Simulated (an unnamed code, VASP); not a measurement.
**One calculation of Si, two programs**

Contents of INCAR:

```
ALGO = Normal
EDIFF = 1E-6
ENCUT = 500
GGA = PE
GGA_COMPAT = F
ISIF = 2
ISMEAR = 0
LASPH = T
LCHARG = F
LREAL = F
LWAVE = F
NBANDS = 11
NELM = 120
PREC = Accurate
SIGMA = 0.1
```

KPOINTS

```
k-points
0
Gamma
  4 4 4
```

POSCAR

```
Si
1.0
    0.0000000000      2.7218511865      2.7218511865
    2.7218511865      0.0000000000      2.7218511865
    2.7218511865      2.7218511865      0.0000000000
Si
2
Direct
    0.2500000000      0.2500000000      0.2500000000
    0.0000000000      0.0000000000      0.0000000000
```

Input for the unnamed code:

```yaml
crystal:
  lattice:
    - [0.0, 2.7218511865, 2.7218511865]
    - [2.7218511865, 0.0, 2.7218511865]
    - [2.7218511865, 2.7218511865, 0.0]
  atoms:
    - { symbol: Si, position: [0.25, 0.25, 0.25] }
    - { symbol: Si, position: [0.0, 0.0, 0.0] }
basis:
  ecutwfc: 420
kpoints:
  mp_grid: { grid: [4, 4, 4] }
hamiltonian:
  xc: pbe
scf:
  occupations: { method: gaussian, width: 0.1 }
output:
  forces: true
  stress: true
  eigenvalues: true
```

Alike in both runs: task single point; functional PBE; k mesh 4 × 4 × 4; occupations gaussian, width 0.1 eV; no spin polarisation.

|  | VASP | unnamed code |
| --- | --- | --- |
| version | VASP 6.6.1 | unnamed code |
| potentials or method | VASP PAW PBE potentials, release 64 (Si), cutoff 500 eV | scalar-relativistic, plane waves, PAW |
| valence electrons in the cell | 8 | 8 |

|  | VASP | unnamed code | unnamed code less VASP |
| --- | --- | --- | --- |
| gap on the k mesh at the Fermi level (eV) | 0.71 | 0.71 | -0.002 |
| least direct gap on the mesh (eV) | 2.54 | 2.54 | -0.005 |
| pressure (GPa) | 1.9 | 2.0 | +0.08 |

With one functional, cell and mesh, what is left measures potentials, basis and numerics.

The k mesh is coarse, so the values compare programs but aren't converged.

Run times:

- unnamed code: 0.66 s of wall time on 1 thread of an Arm Neoverse N1, started by `dft run input.yaml --threads 1 --pin off --max-ram 1331MiB --backend cpu --events-out ev --progress --plain --runs-dir out`.

Each time is that of a single run on a shared host, so it is rough. A time includes anything else that the run computed. The unnamed code was a development build. These times show the scale of the cost.
